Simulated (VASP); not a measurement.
Set up this calculation in VASP 6.6.1, as the native input.

```
Task                   : relaxation of cell and atoms
Functional             : PBE
Potentials or basis    : VASP PAW PBE potentials, release 64 (Sm_3, O), 4f in core
Cutoff                 : 600 eV
k mesh                 : 18 × 18 × 12
Occupations            : gaussian, width 0.1 eV
Spin                   : no spin polarisation
Dipole correction      : no
Mended                 : yes
Further INCAR settings : ALGO = Normal; EDIFF = 1e-07; IBRION = 2; EDIFFG = -0.01; NSW = 100; ISIF = 3
```

The structure of SmO2 lies in POSCAR:

```
SmO2
1.0
    3.3710946600      0.0000000000      0.0000000000
   -1.6855473300      2.9194536200      0.0000000000
    0.0000000000      0.0000000000      4.0285510500
Sm O
1 2
Direct
    0.0000000000      0.0000000000      0.0000000000
    0.6666666700      0.3333333300      0.5000000000
    0.3333333300      0.6666666700      0.5000000000
```

The cell was built from a structure type or drawn by symmetry, and may not be a known phase.

The input as run:

INCAR

```
SYSTEM = SmO2
ALGO = Normal ; EDIFF = 1E-7
EDIFFG = -0.01 ; ENCUT = 600
GGA = PE ; GGA_COMPAT = .False.
IBRION = 2 ; ISIF = 3
ISMEAR = 0 ; LASPH = .True.
LCHARG = .False. ; LMAXMIX = 6
LREAL = .False. ; LWAVE = .False.
NELM = 200 ; NELMIN = 4
NSW = 100 ; PREC = Accurate
SIGMA = 0.1
```

KPOINTS

```
k-points
0
Gamma
  18 18 12
  0 0 0
```

Potentials or basis: VASP PAW PBE potentials, release 64 (Sm_3, O), 4f in core.

Command:

```bash
$ cat potpaw_PBE.64/Sm_3/POTCAR potpaw_PBE.64/O/POTCAR > POTCAR
$ mpirun -np 1 vasp_std > vasp.out
```

Results of the run:

```yaml
Relaxed_volume: 12.30 Å³/atom
Relaxed_cell: a = 3.732 Å, b = 3.732 Å, c = 3.060 Å, α = 90.00°, β = 90.00°, γ = 120.00°
Space_group_after_relaxing_to_0.1_Å: P6/mmm (No. 191)
Energy_gained_by_relaxing: 1172.9 meV/atom
Ionic_steps: 8
Pressure_after_relaxing: 0.0 GPa
Band_gap_on_the_k_mesh: zero (an odd number of electrons rules out a gap without spin polarisation)
```

Caveat: the electronic state changed during the relaxation; a cell axis changed by over 15 % at a fixed basis, so the end point is rough; spin-orbit coupling is left out, which moves the levels of the heavy elements; the 4f electrons are frozen in the core, so they carry no moment and show no levels; an odd number of electrons without spin polarisation forces a metal; a magnetic or distorted state may lie lower; the run has no spin polarisation.

It took 5.8 min on 1 thread of Intel(R) Xeon(R) 6975P-C (Granite Rapids) (shared host), peak memory 0.35 GiB.
